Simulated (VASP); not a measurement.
# CdPd3 (Pm-3m) in VASP: single point with r2SCAN

Aim: the single point of CdPd3 with r2SCAN.

All numbers are computed with VASP 6.6.1; they aren't measurements. Logs are shortened: lines on timing, memory, paths and dates and some standing lists are left out, and cuts for length are marked.

### Step 1. The cell of the first run

Symmetry: Pm-3m, No. 221, cubic system. Conventional cell: a = 3.997 Å, b = 3.997 Å, c = 3.997 Å, α = 90.00°, β = 90.00°, γ = 90.00°. Within 3.7 Å of Cd (site symmetry m-3m) lie 12 Pd at 2.83 Å. Within 3.7 Å of Pd (site symmetry 4/mmm) lie 4 Cd at 2.83 Å and 8 Pd at 2.83 Å.

### Step 2. Single point, r2SCAN

The input, POSCAR:

```
CdPd3
1.0
    3.9969730000      0.0000000000      0.0000000000
    0.0000000000      3.9969730000      0.0000000000
    0.0000000000      0.0000000000      3.9969730000
Cd Pd
1 3
Direct
    0.0000000000      0.0000000000      0.0000000000
    0.0000000000      0.5000000000      0.5000000000
    0.5000000000      0.0000000000      0.5000000000
    0.5000000000      0.5000000000      0.0000000000
```

The input, INCAR.step1:

```
SYSTEM = CdPd3
PREC     = Accurate       ! precision mode
ENCUT    = 550            ! plane-wave cutoff, eV
ISMEAR   = 1              ! smearing method
SIGMA    = 0.15           ! smearing width, eV
LREAL    = .False.        ! projectors in reciprocal space
LASPH    = .True.         ! aspherical terms in the spheres
NELM     = 120            ! most SCF steps
NBANDS   = 29             ! bands
GGA      = PE             ! functional
ALGO     = Normal         ! electronic algorithm
EDIFF    = 1E-5           ! SCF threshold, eV
LWAVE    = .True.         ! write WAVECAR
LCHARG   = .False.        ! write CHGCAR
GGA_COMPAT= .False.
```

The input, INCAR.step2:

```
SYSTEM = CdPd3
PREC     = Accurate       ! precision mode
ENCUT    = 550            ! plane-wave cutoff, eV
EDIFF    = 1E-6           ! SCF threshold, eV
ISMEAR   = 1              ! smearing method
SIGMA    = 0.15           ! smearing width, eV
LREAL    = .False.        ! projectors in reciprocal space
LASPH    = .True.         ! aspherical terms in the spheres
NELM     = 120            ! most SCF steps
ALGO     = Normal         ! electronic algorithm
ISIF     = 2              ! what is computed and relaxed
LWAVE    = .False.        ! write WAVECAR
LCHARG   = .False.        ! write CHGCAR
METAGGA  = R2SCAN         ! meta-GGA
LMIXTAU  = .True.       
NBANDS   = 29             ! bands
ISTART   = 1            
GGA_COMPAT= .False.
```

The input, KPOINTS:

```
regular mesh
0
Gamma
  6 6 6
  0 0 0
```

Potentials or basis: VASP PAW PBE potentials, release 64 (Cd, Pd).

Command:

```sh
> cat potpaw_PBE.64/Cd/POTCAR potpaw_PBE.64/Pd/POTCAR > POTCAR
> cp INCAR.step1 INCAR
> mpirun -np 1 vasp_std > vasp.out
> cp INCAR.step2 INCAR
> mpirun -np 1 vasp_std > vasp.out
```

OUTCAR:

```text
SYSTEM = CdPd3
   PREC = Accurate
   ENCUT = 550
   EDIFF = 1E-6
   ISMEAR = 1
   LREAL = .False.
   LASPH = .True.
   NELM = 120
   ISIF = 2
   METAGGA = R2SCAN
   ISTART = 1

 ion  position               nearest neighbor table
   1  0.000  0.000  0.000-   2 2.83   3 2.83   4 2.83   2 2.83   3 2.83   2 2.83   4 2.83   2 2.83
                             3 2.83   4 2.83   3 2.83   4 2.83
   2  0.000  0.500  0.500-   1 2.83   3 2.83   4 2.83   1 2.83   4 2.83   1 2.83   3 2.83   1 2.83
                             3 2.83   4 2.83   4 2.83   3 2.83
   3  0.500  0.000  0.500-   1 2.83   2 2.83   4 2.83   1 2.83   4 2.83   2 2.83   4 2.83   4 2.83
                             1 2.83   2 2.83   1 2.83   2 2.83
   4  0.500  0.500  0.000-   1 2.83   2 2.83   3 2.83   2 2.83   3 2.83   1 2.83   3 2.83   3 2.83
                             1 2.83   2 2.83   2 2.83   1 2.83

  LATTYP: Found a simple cubic cell.
 ALAT       =     3.9969730000

  Lattice vectors:

 A1 = (   3.9969730000,   0.0000000000,   0.0000000000)
 A2 = (   0.0000000000,   3.9969730000,   0.0000000000)
 A3 = (   0.0000000000,   0.0000000000,   3.9969730000)

Analysis of symmetry for initial positions (statically):
=====================================================================
 Subroutine PRICEL returns:
 Original cell was already a primitive cell.

 Routine SETGRP: Setting up the symmetry group for a
 simple cubic supercell.

 Subroutine GETGRP returns: Found 48 space group operations
 (whereof 48 operations were pure point group operations)
 out of a pool of 48 trial point group operations.

The static configuration has the point symmetry O_h .

Analysis of symmetry for dynamics (positions and initial velocities):
=====================================================================
 Subroutine PRICEL returns:
 Original cell was already a primitive cell.

 Routine SETGRP: Setting up the symmetry group for a
 simple cubic supercell.

 Subroutine GETGRP returns: Found 48 space group operations
 (whereof 48 operations were pure point group operations)
 out of a pool of 48 trial point group operations.

The dynamic configuration has the point symmetry O_h .

 Subroutine INISYM returns: Found 48 space group operations
 (whereof 48 operations are pure point group operations),
 and found     1 'primitive' translations

----------------------------------------------------------------------------------------

                                     Primitive cell

  volume of cell :      63.8548

  direct lattice vectors                    reciprocal lattice vectors
     3.996973000  0.000000000  0.000000000     0.250189331  0.000000000  0.000000000
     0.000000000  3.996973000  0.000000000     0.000000000  0.250189331  0.000000000
     0.000000000  0.000000000  3.996973000     0.000000000  0.000000000  0.250189331

  length of vectors
     3.996973000  3.996973000  3.996973000     0.250189331  0.250189331  0.250189331

  position of ions in fractional coordinates (direct lattice)
     0.000000000  0.000000000  0.000000000
     0.000000000  0.500000000  0.500000000
     0.500000000  0.000000000  0.500000000
     0.500000000  0.500000000  0.000000000

  ion indices of the primitive-cell ions
   primitive index   ion index
                 1           1
                 2           2
                 3           3
                 4           4

----------------------------------------------------------------------------------------

 KPOINTS: regular mesh

Automatic generation of k-mesh.
 Grid dimensions read from file:
 generate k-points for:    6    6    6

 Generating k-lattice:

  Cartesian coordinates                     Fractional coordinates (reciprocal lattice)
     0.041698222  0.000000000  0.000000000     0.166666667  0.000000000  0.000000000
     0.000000000  0.041698222  0.000000000     0.000000000  0.166666667  0.000000000
     0.000000000  0.000000000  0.041698222     0.000000000  0.000000000  0.166666667

  Length of vectors
     0.041698222  0.041698222  0.041698222

  Shift w.r.t. Gamma in fractional coordinates (k-lattice)
     0.000000000  0.000000000  0.000000000

 Subroutine IBZKPT returns following result:
 ===========================================

 Found     20 irreducible k-points:

 Following reciprocal coordinates:
            Coordinates               Weight
  0.000000  0.000000  0.000000      1.000000
  0.166667  0.000000  0.000000      6.000000
  0.333333  0.000000  0.000000      6.000000
  0.500000  0.000000  0.000000      3.000000
  0.166667  0.166667  0.000000     12.000000
  0.333333  0.166667  0.000000     24.000000
[... 12 lines left out ...]
  0.500000  0.500000  0.333333      6.000000
  0.500000  0.500000  0.500000      1.000000
   k-points           NKPTS =     20   k-points in BZ     NKDIM =     20   number of bands    NBANDS=     29
   number of dos      NEDOS =    301   number of ions     NIONS =      4
   total plane-waves  NPLWV =  32768
   dimension x,y,z NGX =    32 NGY =   32 NGZ =   32
   dimension x,y,z NGXF=    64 NGYF=   64 NGZF=   64
   ions per type =               1   3
   NGX,Y,Z   is equivalent  to a cutoff of  13.31, 13.31, 13.31 a.u.
   NGXF,Y,Z  is equivalent  to a cutoff of  26.62, 26.62, 26.62 a.u.
 SYSTEM =  CdPd3
   PREC   = accura    normal or accurate (medium, high low for compatibility)
   ISTART =      1    job   : 0-new  1-cont  2-samecut
   ICHARG =      0    charge: 1-file 2-atom 10-const
   ISPIN  =      1    spin polarized calculation?
   LNONCOLLINEAR =      F non collinear calculations
   LSORBIT =      F    spin-orbit coupling
   LASPH  =      T    aspherical Exc in radial PAW
   ENCUT  =  550.0 eV  40.42 Ry    6.36 a.u.   7.64  7.64  7.64*2*pi/ulx,y,z
   NELM   =    120;   NELMIN=  2; NELMDL=  0     # of ELM steps
   EDIFF  = 0.1E-05   stopping-criterion for ELM
   LREAL  =      F    real-space projection
   EDIFFG = 0.1E-04   stopping-criterion for IOM
   NSW    =      0    number of steps for IOM
   IBRION =     -1    ionic relax: 0-MD 1-quasi-New 2-CG
   NFREE  =      0    steps in history (QN), initial steepest desc. (CG)
   ISIF   =      2    stress and relaxation
   ISYM   =      2    0-nonsym 1-usesym 2-fastsym
   POTIM  = 0.5000    time-step for ionic-motion
   TEBEG  =    0.0;   TEEND  =   0.0 temperature during run
   PSTRESS=    0.0 pullay stress
   NELECT =      42.0000    total number of electrons
   NUPDOWN=      -1.0000    fix difference up-down
   EMIN   =  10.00;   EMAX   =-10.00  energy-range for DOS
   EFERMI =   0.00;   METHOD = LEGACY
   ISMEAR =     1;   SIGMA  =   0.15  broadening in eV -4-tet -1-fermi 0-gaus
   EFERMI_NEDOS =   21; number of points for ismear=-14 and -15
   IALGO  =     38    algorithm
   IMIX   =      4    mixing-type and parameters
     AMIX     =   0.40;   BMIX     =  1.00
     AMIX_MAG =   1.60;   BMIX_MAG =  1.00
  volume/ion in A,a.u.               =      15.96       107.73
  Fermi-wavevector in a.u.,A,eV,Ry     =   1.423727  2.690454 27.578989  2.026998
  Thomas-Fermi vector in A             =   2.544294
   LORBIT       =      0    0 simple, 1 ext, 2 COOP (PROOUT), +10 PAW based schemes
   METAGGA = R2SCAN    functional components
   LHFCALC =     F    Hartree Fock is set to
   AEXX    =    0.0000 exact exchange contribution
   IVDW    =     0    specifies the selected vdW correction
   LEPSILON=     F    determine dielectric tensor
   LRPA    =     F    only Hartree local field effects (RPA)
 non-spin polarized calculation
 Methfessel and Paxton  Order N= 1 SIGMA  =   0.15
  energy-cutoff  :      550.00
  volume of cell :       63.85
 maximum number of plane-waves:      1890
 NGX is ok and might be reduce to    32
   NGX = 15   NGY = 15   NGZ = 15

 number of electron      42.0000008 magnetization

 Free energy of the ion-electron system (eV)
  ---------------------------------------------------
  ext. energy  EPLUGINS =         0.00000000
  ---------------------------------------------------
  free energy    TOTEN  =       -89.98653064 eV

  energy without entropy =      -89.98210603  energy(sigma->0) =      -89.98505577

 E-fermi :   7.3509     XC(G=0): -13.5480

 val. band max:        7.3408955757   @ k =   0.3333   0.3333   0.3333
 cond. band min:       7.3891205104   @ k =   0.1667   0.1667   0.0000
 fundamental gap:      0.0482249347
 Fermi energy:         7.3509230022

 k-point     1 :       0.0000    0.0000    0.0000
  band No.  band energies     occupation
      1      -1.5385      2.00000
      2      -1.5385      2.00000
      3      -1.3618      2.00000
      4      -1.3618      2.00000
      5      -1.3618      2.00000
      6      -0.3988      2.00000
[... 21 lines left out ...]
     28      19.3834      0.00000
     29      19.3834      0.00000

 k-point     2 :       0.1667    0.0000    0.0000
  band No.  band energies     occupation
      1      -1.4935      2.00000
      2      -1.4546      2.00000
      3      -1.3450      2.00000
      4      -1.3178      2.00000
      5      -1.3178      2.00000
      6      -0.0809      2.00000
[... 21 lines left out ...]
     28      18.9589      0.00000
     29      18.9590      0.00000

 k-point     3 :       0.3333    0.0000    0.0000
  band No.  band energies     occupation
      1      -1.4030      2.00000
      2      -1.3110      2.00000
      3      -1.2854      2.00000
      4      -1.2246      2.00000
      5      -1.2246      2.00000
      6       0.8412      2.00000
[... 21 lines left out ...]
     28      17.2039      0.00000
     29      18.1458      0.00000

 k-point     4 :       0.5000    0.0000    0.0000
  band No.  band energies     occupation
      1      -1.3576      2.00000
      2      -1.2937      2.00000
      3      -1.1989      2.00000
      4      -1.1752      2.00000
      5      -1.1752      2.00000
      6       2.0662      2.00000
[... 469 lines left out ...]
     28      15.9703      0.00000
     29      23.0879      0.00000

 k-point    19 :       0.5000    0.5000    0.3333
  band No.  band energies     occupation
      1      -1.4499      2.00000
      2      -1.4038      2.00000
      3      -1.4038      2.00000
      4      -1.0732      2.00000
      5      -1.0058      2.00000
      6       1.7577      2.00000
[... 21 lines left out ...]
     28      14.4429      0.00000
     29      23.4913      0.00000

 k-point    20 :       0.5000    0.5000    0.5000
  band No.  band energies     occupation
      1      -1.4712      2.00000
      2      -1.4712      2.00000
      3      -1.4712      2.00000
      4      -1.0259      2.00000
      5      -1.0259      2.00000
      6       1.5794      2.00000
[... 21 lines left out ...]
     28      13.4694      0.00000
     29      24.1353      0.00000

------------------------ aborting loop because EDIFF is reached ----------------------------------------

  FORCE on cell =-STRESS in cart. coord.  units (eV):
  Direction    XX          YY          ZZ          XY          YZ          ZX
  --------------------------------------------------------------------------------------
  -------------------------------------------------------------------------------------
  Total        0.1326824      0.1326824      0.1326824      0.0000000      0.0000000      0.0000000
  in kB        3.3291271      3.3291271      3.3291271      0.0000000      0.0000000      0.0000000
  external PRESSURE =       3.3291271 kB  Pullay stress =       0.0000000 kB

 VOLUME and BASIS-vectors are now :
 -----------------------------------------------------------------------------
  energy-cutoff  :      550.00
  volume of cell :       63.85
      direct lattice vectors                 reciprocal lattice vectors
     3.996973000  0.000000000  0.000000000     0.250189331  0.000000000  0.000000000
     0.000000000  3.996973000  0.000000000     0.000000000  0.250189331  0.000000000
     0.000000000  0.000000000  3.996973000     0.000000000  0.000000000  0.250189331

 POSITION                                       TOTAL-FORCE (eV/Angst)
 -----------------------------------------------------------------------------------
      0.00000      0.00000      0.00000         0.000000      0.000000      0.000000
      0.00000      1.99849      1.99849         0.000000      0.000000      0.000000
      1.99849      0.00000      1.99849         0.000000      0.000000      0.000000
      1.99849      1.99849      0.00000         0.000000      0.000000      0.000000
 -----------------------------------------------------------------------------------
    total drift:                                0.000000     -0.000000     -0.000000

  FREE ENERGIE OF THE ION-ELECTRON SYSTEM (eV)
  ---------------------------------------------------
  free  energy   TOTEN  =       -89.9865306362 eV

  energy  without entropy=      -89.9821060334  energy(sigma->0) =      -89.98505577
```

It took 2.1 min on 1 thread of Intel Xeon 8481C, shared host; peak memory 0.2 GiB.

Results:

| Item | Value |
| --- | --- |
| Free energy | -89.9865 eV |
| Pressure | 0.3 GPa |
| Band gap on the k mesh | zero (bands 21 and 22 overlap by 0.63 eV) |

Caveat: the PAW data sets were made with another functional, which shifts forces and pressure a little.

The gap in the log of VASP goes by the Fermi energy; the results here count the filled bands.